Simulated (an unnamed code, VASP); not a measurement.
**Cross-check of PtS2 between VASP and the unnamed code**

One calculation is typed for both programs; each brings its own data sets and cutoff. How far apart do they land?

Main program and level: unnamed code; plane waves, with VASP 6.6.1 beside it; single point at LDA and band structure at LDA.

### Step 1. The structure

Symmetry: P-3m1, No. 164, trigonal system. The conventional cell has a = 3.543 Å, b = 3.543 Å, c = 5.039 Å, α = 90.00°, β = 90.00°, γ = 120.00°. Pt has 6 S at 2.34 Å nearest. Nearest to S lie 3 Pt at 2.34 Å. Farther neighbours and most contacts between anions are not listed.

### Step 2. The unnamed code: single point, LDA

The unnamed code runs on its default PAW (the set named soft_2) files.

With cell and atoms fixed, the geometry can't cause a difference; cores, projectors, grids and the points listed under the comparison can.

input.yaml reads:

```yaml
crystal:
  lattice:
    - [3.5432, 0.0, 0.0]
    - [-1.7716, 3.0685012107, 0.0]
    - [0.0, 0.0, 5.0388]
  atoms:
    - { symbol: Pt, position: [0.0, 0.0, 0.0] }
    - { symbol: S, position: [0.3333333333, 0.6666666667, 0.227] }
    - { symbol: S, position: [0.6666666667, 0.3333333333, 0.773] }
hamiltonian:
  xc: lda
  pseudopotentials: { kind: paw }
kpoints:
  mp_grid: { grid: [7, 7, 5] }
scf:
  occupations: { method: fermi_dirac, width: 0.05 }
  n_extra_bands: 4
output:
  forces: true
  stress: true
  eigenvalues: true
  write_density: true
  write_potential: true
  elf: true
  volumetric_format: npy
```

On the command line:

```
$ dft run input.yaml --threads 2 --pin off --max-ram 4608MiB --backend cpu --events-out ev --progress --plain --runs-dir out
```

Numbers of over 12 decimals in the logs are rounded to 6 here.

Output:

```text
scf.n_extra_bands = 4 over 15 filled bands (N_el = 30.0): the run solves 19 bands
Engine: dft, aarch64-unknown-linux-gnu
Pseudopotentials: kind: paw
Pseudopotential: Pt, paw, valence charge 18, recommended cutoff 420 eV (normal), Pt.paw
Pseudopotential: S, paw, valence charge 6, recommended cutoff 420 eV (normal), S.paw
Functional definition: SPW92
  exchange = slater_x
  correlation = pw_c
Crystal: 3 atoms, lattice volume = 54.783 Å³
Basis set: ecut = 420 eV, 1043 PW (Γ)
Bands: 19, of which v1, the nominal top of the filled ones, is band 15 counted from 1 (14 counted from 0)
Symmetry: 12 space group operations
Space group: P-3m1 (ITA 164), of the structure as read, at distance tolerance 3.8e-5 Å
k-points: 32 of 245
Non-local potential: Pt, projectors of the file, l = 0: 3, l = 1: 2, l = 2: 2, l = 3: 1
Non-local potential: S, projectors of the file, l = 0: 2, l = 1: 2, l = 2: 2
PAW form: soft (Blöchl's): semilocal exchange-correlation on the pseudo side does not see the compensation charge
PAW frozen core: Pt, regenerated for the run's functional, and the local potential with it (the file was generated under x = pbe(κ = 0.804, μ = 0.219515), c = pbe(β = 0.066725))
PAW frozen core: S, regenerated for the run's functional, and the local potential with it (the file was generated under x = pbe(κ = 0.804, μ = 0.219515), c = pbe(β = 0.066725))
PAW one-centre angular grid: Pt, 590 points (default); XC on 64 Gauss nodes
PAW one-centre angular grid: S, 110 points (default); XC on 64 Gauss nodes
Initial density: superposition of atomic densities (neutral atoms: chi_scale 0, normalization atom), corrected by the library's trained network
Initial wavefunctions: pseudopotential atomic-orbital guess
Functional: x = slater, c = lda
SCF iter   1: F=—  HF=-13985.305553 eV  |F-HF|=—  |Δ(HF+E_count)|=         —  Δρ=6.27e-3  dr2=2.29e-2  ethr=1.77e-3  ⟨swp⟩=5.6  Hψ=3074  notcnv=0
preconditioner: auto → Resta (q_TF=auto, 2.468 Å⁻¹)  ε∞=6.7  [insulator: Δε(μ)=0.739 eV  Ē_g=9.875 eV  σ=0.050 eV  W_gap=1.00  n_scr=20 (ndim 8)  ℏωp=23.5 eV  f_vac=0.021  D(μ)=0.00/eV (n_scr^D=0)  ε∞_Penn≈6.7]
SCF iter   2: F=—  HF=-13985.301864 eV  |F-HF|=—  |Δ(HF+E_count)|=   3.69e-3  Δρ=3.28e-3  dr2=3.97e-3  ethr=7.63e-5  ⟨swp⟩=1.7  Hψ=896  notcnv=0
SCF iter   3: F=—  HF=-13985.301015 eV  |F-HF|=—  |Δ(HF+E_count)|=   8.49e-4  Δρ=1.12e-3  dr2=7.33e-4  ethr=1.32e-5  ⟨swp⟩=2.2  Hψ=901  notcnv=0
SCF iter   4: F=—  HF=-13985.300913 eV  |F-HF|=—  |Δ(HF+E_count)|=   1.01e-4  Δρ=2.70e-4  dr2=3.91e-5  ethr=2.44e-6  ⟨swp⟩=2.2  Hψ=772  notcnv=0
SCF iter   5: F=—  HF=-13985.300912 eV  |F-HF|=—  |Δ(HF+E_count)|=   1.14e-6  Δρ=5.33e-5  dr2=1.92e-6  ethr=1.30e-7  ⟨swp⟩=2.2  Hψ=884  notcnv=0
SCF iter   6: F=—  HF=-13985.300912 eV  |F-HF|=—  |Δ(HF+E_count)|=   1.48e-7  Δρ=1.41e-5  dr2=1.46e-7  ethr=6.41e-9  ⟨swp⟩=2.0  Hψ=902  notcnv=0
SCF iter   7: F=-13985.300913 eV  HF=-13985.300913 eV  |F-HF|=6.35e-10  |Δ(HF+E_count)|=   5.85e-8  Δρ=3.16e-6  dr2=9.18e-9  ethr=3.33e-10  ⟨swp⟩=8.8  Hψ=3870  notcnv=0
SCF 1 converged in 7 iterations: F = -13985.300913 eV  dr2 = 9.18e-9
  greatest PAW one-centre occupation: 1.000 electrons in one spin orbital (limit 2), on the Pt atom at site 0 (counted from 0), in its partial waves of l = 0
SCF converged after 7 iterations
Free energy (F): -13985.300913 eV
Harris-Foulkes:  -13985.300913 eV  (|F-HF|=6.35e-10)
Internal energy: -13985.300883 eV  (E = F + TS)
E sigma→0 (E₀):  -13985.300898 eV
Entropy (-TS):   -0.000030 eV (-0.010 meV/atom)
Fermi energy:    11.112212 eV
--- Per-component energies (eV) ---
  E_band       = -328.546570
  E_kinetic    = 855.564442
  E_local      = -3150.348620  (includes V_loc(G=0)·N_el)
  E_nonlocal   = 264.307558
  E_hartree    = 1243.914209
  E_xc         = -454.475045
  E_vxc        = -480.273039  (∫ρ·V_xc dr)
  E_paw        = -10314.829478  (= ΣΔE_a)
  E_vpaw       = -305.627634  (= ΣTr[D̂ρ^β])
  E_aug_tail   = 0.000161  (compensation charges beyond the density's cutoff)
  E_ewald      = -2430.204375
  E_core_change = 0.770265  (= ΣΔE_core)
  E_smearing   = -0.000030  (= −TS)
  E_closure    = 0.000000  (closes the sum)
  Σ components = -13985.300913   (vs F -13985.300913, Δ=0.00e0)
--- Forces (eV/Å), atoms counted from 1 ---
  atom   1  Pt    -0.00000000    -0.00000000     0.00000000
  atom   2  S     -0.00000000     0.00000000     0.80731410
  atom   3  S      0.00000000    -0.00000000    -0.80731410
  max |Σ_I F_I| component: 2.22e-16 eV/Å
--- Stress (GPa, compression-positive) ---
        3.716235       0.000000       0.000000
        0.000000       3.716235       0.000000
        0.000000       0.000000       3.393582
  P = ⅓ Tr σ = 3.6087 GPa (36.087 kbar)
--- Band table (eV; the first three rows and the last of 32) ---
  k-point 0: bands = [... 11 lower, 8.9109, 9.5850, 9.5850, 10.5912, 13.1461, 13.1461, 15.3355, 16.1997]
  k-point 1: bands = [... 11 lower, 8.7545, 9.5177, 9.5177, 10.2530, 13.3060, 13.3060, 15.4473, 16.8367]
  k-point 2: bands = [... 11 lower, 8.2772, 9.4141, 9.4141, 9.8663, 13.5794, 13.5794, 15.9094, 17.7106]
  k-point 31: bands = [... 11 lower, 7.2316, 7.4985, 8.6423, 9.1124, 12.5284, 12.9345, 17.4416, 17.8931]
```

Run time: 1.5 s. Hardware: 2 threads of Arm Neoverse V1, shared host; peak memory 0.38 GiB; 2.8 s of CPU time.

The run ends at a pressure of 3.61 GPa, with forces up to 0.81 eV/Å.

### Step 3. VASP: single point, LDA

The same cell, functional (in two slightly different forms), mesh and smearing now go to VASP, with its own data sets and cutoff.

Lines of VASP's logs that name or quote its potential files are left out.

INCAR reads:

```
SYSTEM = PtS2
PREC = Accurate
ENCUT = 400
EDIFF = 1E-06
NELM = 100
ISMEAR = -1
SIGMA = 0.05
LREAL = .FALSE.
ALGO = Normal
GGA = CA
NBANDS = 17
LASPH = .TRUE.
LORBIT = 11
LWAVE = .FALSE.
LCHARG = .TRUE.
ISIF = 2
LELF = .TRUE.
LVHAR = .TRUE.
```

POSCAR reads:

```
PtS2
1.0
    3.5432000000      0.0000000000      0.0000000000
   -1.7716000000      3.0685012107      0.0000000000
    0.0000000000      0.0000000000      5.0388000000
Pt S
1 2
Direct
    0.0000000000      0.0000000000      0.0000000000
    0.3333333333      0.6666666667      0.2270000000
    0.6666666667      0.3333333333      0.7730000000
```

KPOINTS reads:

```
Automatic mesh
0
Gamma
7 7 5
0 0 0
```

The projector-augmented-wave data sets are Pt and S (LDA family, release 64).

On the command line:

```
$ mpirun -np 4 vasp_std
```

Output:

```text
[banner, memory and clock lines left out]
running    4 mpi-ranks, on    1 nodes
 distrk:  each k-point on    4 cores,    1 groups
 distr:  one band on    1 cores,    4 groups

 POSCAR found type information on POSCAR PtS
 POSCAR found :  2 types and       3 ions
 LDA part: xc-table for (Slater(with rela. corr.)+CA(PZ))
 , standard interpolation
|                                                                             |
|           W    W    AA    RRRRR   N    N  II  N    N   GGGG   !!!           |
|           W    W   A  A   R    R  NN   N  II  NN   N  G    G  !!!           |
|           W    W  A    A  R    R  N N  N  II  N N  N  G       !!!           |
|           W WW W  AAAAAA  RRRRR   N  N N  II  N  N N  G  GGG   !            |
|           WW  WW  A    A  R   R   N   NN  II  N   NN  G    G                |
|           W    W  A    A  R    R  N    N  II  N    N   GGGG   !!!           |
|                                                                             |
|     The number of bands has been changed from the values supplied in        |
|     The orbitals not found in the WAVECAR file will be initialized with     |
|     random numbers, which is usually adequate. For correlated               |
|     calculations, however, you should redo the groundstate calculation.     |
|     I found NBANDS = 17. Now, NBANDS = 20.                                  |
|                                                                             |

 POSCAR, INCAR and KPOINTS ok, starting setup
 FFT: planning ... GRIDC
 FFT: planning ... GRID_SOFT
 FFT: planning ... GRID
 WAVECAR not read
 entering main loop
       N       E                     dE             d eps       ncg     rms          rms(c)
DAV:   1     0.838909414322E+02    0.83891E+02   -0.88129E+03  1344   0.786E+02
DAV:   2    -0.156486872022E+02   -0.99540E+02   -0.95757E+02  1532   0.182E+02
DAV:   3    -0.194989055543E+02   -0.38502E+01   -0.38245E+01  1628   0.358E+01
DAV:   4    -0.195361138847E+02   -0.37208E-01   -0.37195E-01  1536   0.393E+00
DAV:   5    -0.195367219309E+02   -0.60805E-03   -0.60802E-03  1644   0.495E-01    0.201E+01
DAV:   6    -0.183776733008E+02    0.11590E+01   -0.50783E+00  1384   0.213E+01    0.122E+01
DAV:   7    -0.181634386944E+02    0.21423E+00   -0.98929E-01  1348   0.953E+00    0.609E+00
DAV:   8    -0.181238668115E+02    0.39572E-01   -0.57578E-02  1508   0.181E+00    0.958E-01
DAV:   9    -0.181213155684E+02    0.25512E-02   -0.65850E-03  1424   0.713E-01    0.218E-01
DAV:  10    -0.181213676651E+02   -0.52097E-04   -0.77053E-04  1552   0.175E-01    0.996E-02
DAV:  11    -0.181213696365E+02   -0.19714E-05   -0.45578E-05  1512   0.646E-02    0.309E-02
DAV:  12    -0.181213678608E+02    0.17757E-05   -0.73448E-06  1436   0.264E-02    0.669E-03
DAV:  13    -0.181213677681E+02    0.92735E-07   -0.76800E-07   856   0.572E-03
   1 F= -.18121368E+02 E0= -.18121354E+02  d E =-.278758E-04
```

OUTCAR, selected parts (step 3):

```text
ion  position               nearest neighbor table
   1  0.000  0.000  0.000-   2 2.34   3 2.34   3 2.34   2 2.34   3 2.34   2 2.34
   2  0.333  0.667  0.227-   1 2.34   1 2.34   1 2.34
   3  0.667  0.333  0.773-   1 2.34   1 2.34   1 2.34

  LATTYP: Found a hexagonal cell.
 ALAT       =     3.5432000000
 C/A-ratio  =     1.4221043125

 Subroutine GETGRP returns: Found 12 space group operations
 (whereof 12 operations were pure point group operations)

The static configuration has the point symmetry D_3d.

 Found     32 irreducible k-points:

   k-points           NKPTS =     32   k-points in BZ     NKDIM =     32   number of bands    NBANDS=     20

   dimension x,y,z NGX =    24 NGY =   24 NGZ =   36
   dimension x,y,z NGXF=    48 NGYF=   48 NGZF=   72

   ENCUT  =  400.0 eV  29.40 Ry    5.42 a.u.   5.78  5.78  8.22*2*pi/ulx,y,z

   NELECT =      22.0000    total number of electrons

 k-points in reciprocal lattice and weights: Automatic mesh
   0.00000000  0.00000000  0.00000000       0.004
   0.14285714  0.00000000  0.00000000       0.024
   0.28571429  0.00000000  0.00000000       0.024
   0.42857143  0.00000000  0.00000000       0.024
   0.14285714  0.14285714  0.00000000       0.024
   0.28571429  0.14285714  0.00000000       0.049
   0.42857143  0.14285714  0.00000000       0.024
   0.28571429  0.28571429  0.00000000       0.024
   0.00000000  0.00000000  0.20000000       0.008
[...]
0.42857143  0.14285714  0.40000000       0.049
   0.28571429  0.28571429  0.40000000       0.049

 average (electrostatic) potential at core
       1 -68.6042       2 -85.8751       3 -85.8751

 E-fermi :   6.9993

 k-point     1 :       0.0000    0.0000    0.0000
  band No.  band energies     occupation
    ...
      7       2.5887      2.00000
      8       4.8035      2.00000
      9       5.4735      2.00000
     10       5.4735      2.00000
     11       6.4775      1.99994
     12       9.0307      0.00000
     13       9.0307      0.00000
     14      11.2494      0.00000
     15      12.1320      0.00000
     16      14.4428      0.00000
    ...

 k-point     2 :       0.1429    0.0000    0.0000
  band No.  band energies     occupation
    ...
      7       2.4046      2.00000
      8       4.1065      2.00000
      9       5.4030      2.00000
     10       5.4515      2.00000
     11       6.5536      1.99973
     12       8.1681      0.00000
     13       8.8635      0.00000
     14      12.2511      0.00000
     15      13.0614      0.00000
     16      14.1296      0.00000
    ...

 k-point     3 :       0.2857    0.0000    0.0000
  band No.  band energies     occupation
    ...
      7       2.2546      2.00000
      8       3.4454      2.00000
      9       4.8844      2.00000
     10       4.8941      2.00000
     11       5.6255      2.00000
     12       8.1400      0.00000
     13       8.9956      0.00000
     14      11.9018      0.00000
     15      14.2669      0.00000
     16      15.1813      0.00000
    ...

  Total        1.2485889      1.2485889      1.1501290      0.0000000      0.0000000      0.0000000
  in kB       36.5158125     36.5158125     33.6362857      0.0000000      0.0000000      0.0000000
  external PRESSURE =      35.5559702 kB  Pullay stress =       0.0000000 kB

  energy-cutoff  :      400.00
  volume of cell :       54.78
      direct lattice vectors                 reciprocal lattice vectors
     3.543200000  0.000000000  0.000000000     0.282230752  0.162946001  0.000000000
    -1.771600000  3.068501211  0.000000000     0.000000000  0.325892001  0.000000000
     0.000000000  0.000000000  5.038800000     0.000000000  0.000000000  0.198459951

 POSITION                                       TOTAL-FORCE (eV/Angst)
 -----------------------------------------------------------------------------------
      0.00000      0.00000      0.00000         0.000000      0.000000      0.000000
     -0.00000      2.04567      1.14381        -0.000000      0.000000      0.806305
      1.77160      1.02283      3.89499         0.000000     -0.000000     -0.806305
 -----------------------------------------------------------------------------------
    total drift:                                0.000000     -0.000000     -0.000000

  FREE ENERGIE OF THE ION-ELECTRON SYSTEM (eV)
  ---------------------------------------------------
  free  energy   TOTEN  =       -18.1213677681 eV

  energy  without entropy=      -18.1213398922  energy(sigma->0) =      -18.12135383

 total charge
# of ion       s       p       d       tot
------------------------------------------
    1        0.733   0.867   8.047   9.646
    2        1.358   2.289   0.000   3.647
    3        1.358   2.289   0.000   3.647
--------------------------------------------------
tot          3.449   5.444   8.047  16.940

[... 3 further parts left out ...]
```

The gap is read on the k-mesh alone, so it is an upper bound where the band edges lie off the mesh. At this level the cell is under a pressure of 3.6 GPa, so at these settings it is away from equilibrium.

### Step 4. Side by side

Known differences besides the PAW data sets themselves: the two LDA forms differ slightly; the data sets hold 30 valence electrons in the unnamed code (default PAW (the set named soft_2) files) and 22 in VASP; the cutoff is 420 eV in the unnamed code and 400 eV in VASP; the unnamed code makes its cores anew for this functional, VASP keeps those of its LDA data sets. Total energies have different zeros and are not compared.

The two programs side by side:

```tsv
quantity	unnamed code	VASP	difference
pressure (GPa)	3.61	3.56	+0.05
gap on the k mesh (eV)	0.767	0.774	-0.007
```

Forces (eV/Å; atoms numbered as in POSCAR):

```tsv
atom	unnamed code x, y, z	VASP x, y, z
Pt1	0.000, 0.000, 0.000	0.000, 0.000, 0.000
S2	0.000, 0.000, 0.807	0.000, 0.000, 0.806
S3	0.000, 0.000, -0.807	0.000, 0.000, -0.806
```

The forces differ by 0.5 meV/Å r.m.s., which is 0.1 % of the r.m.s. force of 0.38 eV/Å (both taken over all components). The unnamed code's pressure holds a Pulay correction of 0.03 GPa; VASP's holds none.

### Step 5. VASP: band structure, LDA

The same path points are solved in both programs, so levels can be compared one by one. The cell compared in this pair holds 52.59 Å³, against 54.78 Å³ for the pair before.

INCAR reads:

```
SYSTEM = PtS2
PREC = Accurate
ENCUT = 400
EDIFF = 1E-06
NELM = 100
ISMEAR = -1
SIGMA = 0.05
LREAL = .FALSE.
ALGO = Normal
GGA = CA
NBANDS = 24
LASPH = .TRUE.
LORBIT = 11
LWAVE = .FALSE.
LCHARG = .FALSE.
KPAR = 4
```

POSCAR reads:

```
PtS2
1.0
    3.4953130487      0.0000000000      0.0000000000
   -1.7476565244      3.0270298944      0.0000000000
    0.0000000000      0.0000000000      4.9706997601
Pt S
1 2
Direct
    0.0000000000      0.0000000000      0.0000000000
    0.3333333333      0.6666666667      0.2270000000
    0.6666666667      0.3333333333      0.7730000000
```

KPOINTS reads:

```
Automatic mesh
0
Gamma
8 8 5
0 0 0
```

KPOINTS_OPT reads:

```
Line mode
16
Line-mode
Reciprocal
  0.00000000   0.00000000   0.00000000 GAMMA
  0.50000000   0.00000000   0.00000000 M

  0.50000000   0.00000000   0.00000000 M
  0.33333333   0.33333333   0.00000000 K

  0.33333333   0.33333333   0.00000000 K
  0.00000000   0.00000000   0.00000000 GAMMA

  0.00000000   0.00000000   0.00000000 GAMMA
  0.00000000   0.00000000   0.50000000 A

  0.00000000   0.00000000   0.50000000 A
  0.50000000   0.00000000   0.50000000 L

  0.50000000   0.00000000   0.50000000 L
  0.33333333   0.33333333   0.50000000 H

  0.33333333   0.33333333   0.50000000 H
  0.00000000   0.00000000   0.50000000 A

  0.50000000   0.00000000   0.50000000 L
  0.50000000   0.00000000   0.00000000 M

  0.33333333   0.33333333   0.00000000 K
  0.33333333   0.33333333   0.50000000 H
```

On the command line:

```
$ mpirun -np 4 vasp_std
```

Output:

```text
[banner, memory and clock lines left out]
running    4 mpi-ranks, on    1 nodes
[...]
LDA part: xc-table for (Slater(with rela. corr.)+CA(PZ))
 , standard interpolation
 POSCAR, INCAR and KPOINTS ok, starting setup
[...]
entering main loop
       N       E                     dE             d eps       ncg     rms          rms(c)
DAV:   1     0.846237436752E+02    0.84624E+02   -0.85402E+03  2000   0.655E+02
DAV:   2    -0.155048708505E+02   -0.10013E+03   -0.94955E+02  2376   0.166E+02
DAV:   3    -0.194240404075E+02   -0.39192E+01   -0.38984E+01  2448   0.316E+01
DAV:   4    -0.194589994589E+02   -0.34959E-01   -0.34955E-01  2240   0.339E+00
[...]
DAV:  10    -0.180252883869E+02   -0.21529E-04   -0.36889E-04  2456   0.113E-01    0.107E-01
DAV:  11    -0.180252937103E+02   -0.53235E-05   -0.22915E-05  2296   0.394E-02    0.366E-02
DAV:  12    -0.180252932491E+02    0.46124E-06   -0.48403E-06  2472   0.174E-02
   1 F= -.18025293E+02 E0= -.18025288E+02  d E =-.951745E-05
 Start KPOINTS_OPT (optional k-point list driver)
k-point batch [1-40\144]
       N       E                     dE             ncg
DAV:   1     0.515596953203E+04   -0.16847E+05     1968
DAV:   2     0.115050280631E+04   -0.40055E+04     2360
DAV:   3     0.100751248884E+04   -0.14299E+03     2464
DAV:   4     0.100606461231E+04   -0.14479E+01     2312
DAV:   5     0.100603706045E+04   -0.27552E-01     2528
DAV:   6     0.100603636578E+04   -0.69467E-03     2376
DAV:   7     0.100603634649E+04   -0.19289E-04     2488
DAV:   8     0.100603634601E+04   -0.48407E-06     1816
[...]
k-point batch [121-144\144]
       N       E                     dE             ncg
DAV:   1     0.110438519440E+05   -0.14228E+05     1168
DAV:   2     0.863210648645E+04   -0.24117E+04     1480
DAV:   3     0.854990274092E+04   -0.82204E+02     1440
DAV:   4     0.854907920583E+04   -0.82354E+00     1432
DAV:   5     0.854906316939E+04   -0.16036E-01     1512
DAV:   6     0.854906275738E+04   -0.41202E-03     1424
DAV:   7     0.854906274557E+04   -0.11810E-04     1512
DAV:   8     0.854906274528E+04   -0.29376E-06     1152
```

Hardware: 4 MPI ranks of AMD EPYC 7R43 (Zen 3), shared host.

(Part 1 of 2 ends here.)

[Lines on the potential files, build, host, timing and source positions are cut from VASP's logs without a mark.]

[Logs are printed without paths, hosts, clocks, repeated set-up lines and the standing remarks that a program may print on its own settings, such as how far it seeks lower states.]

[Hosts, paths, dates, database ids (printed as entryN), source tags and the programs' standing remarks are cut or masked in the printed files.]
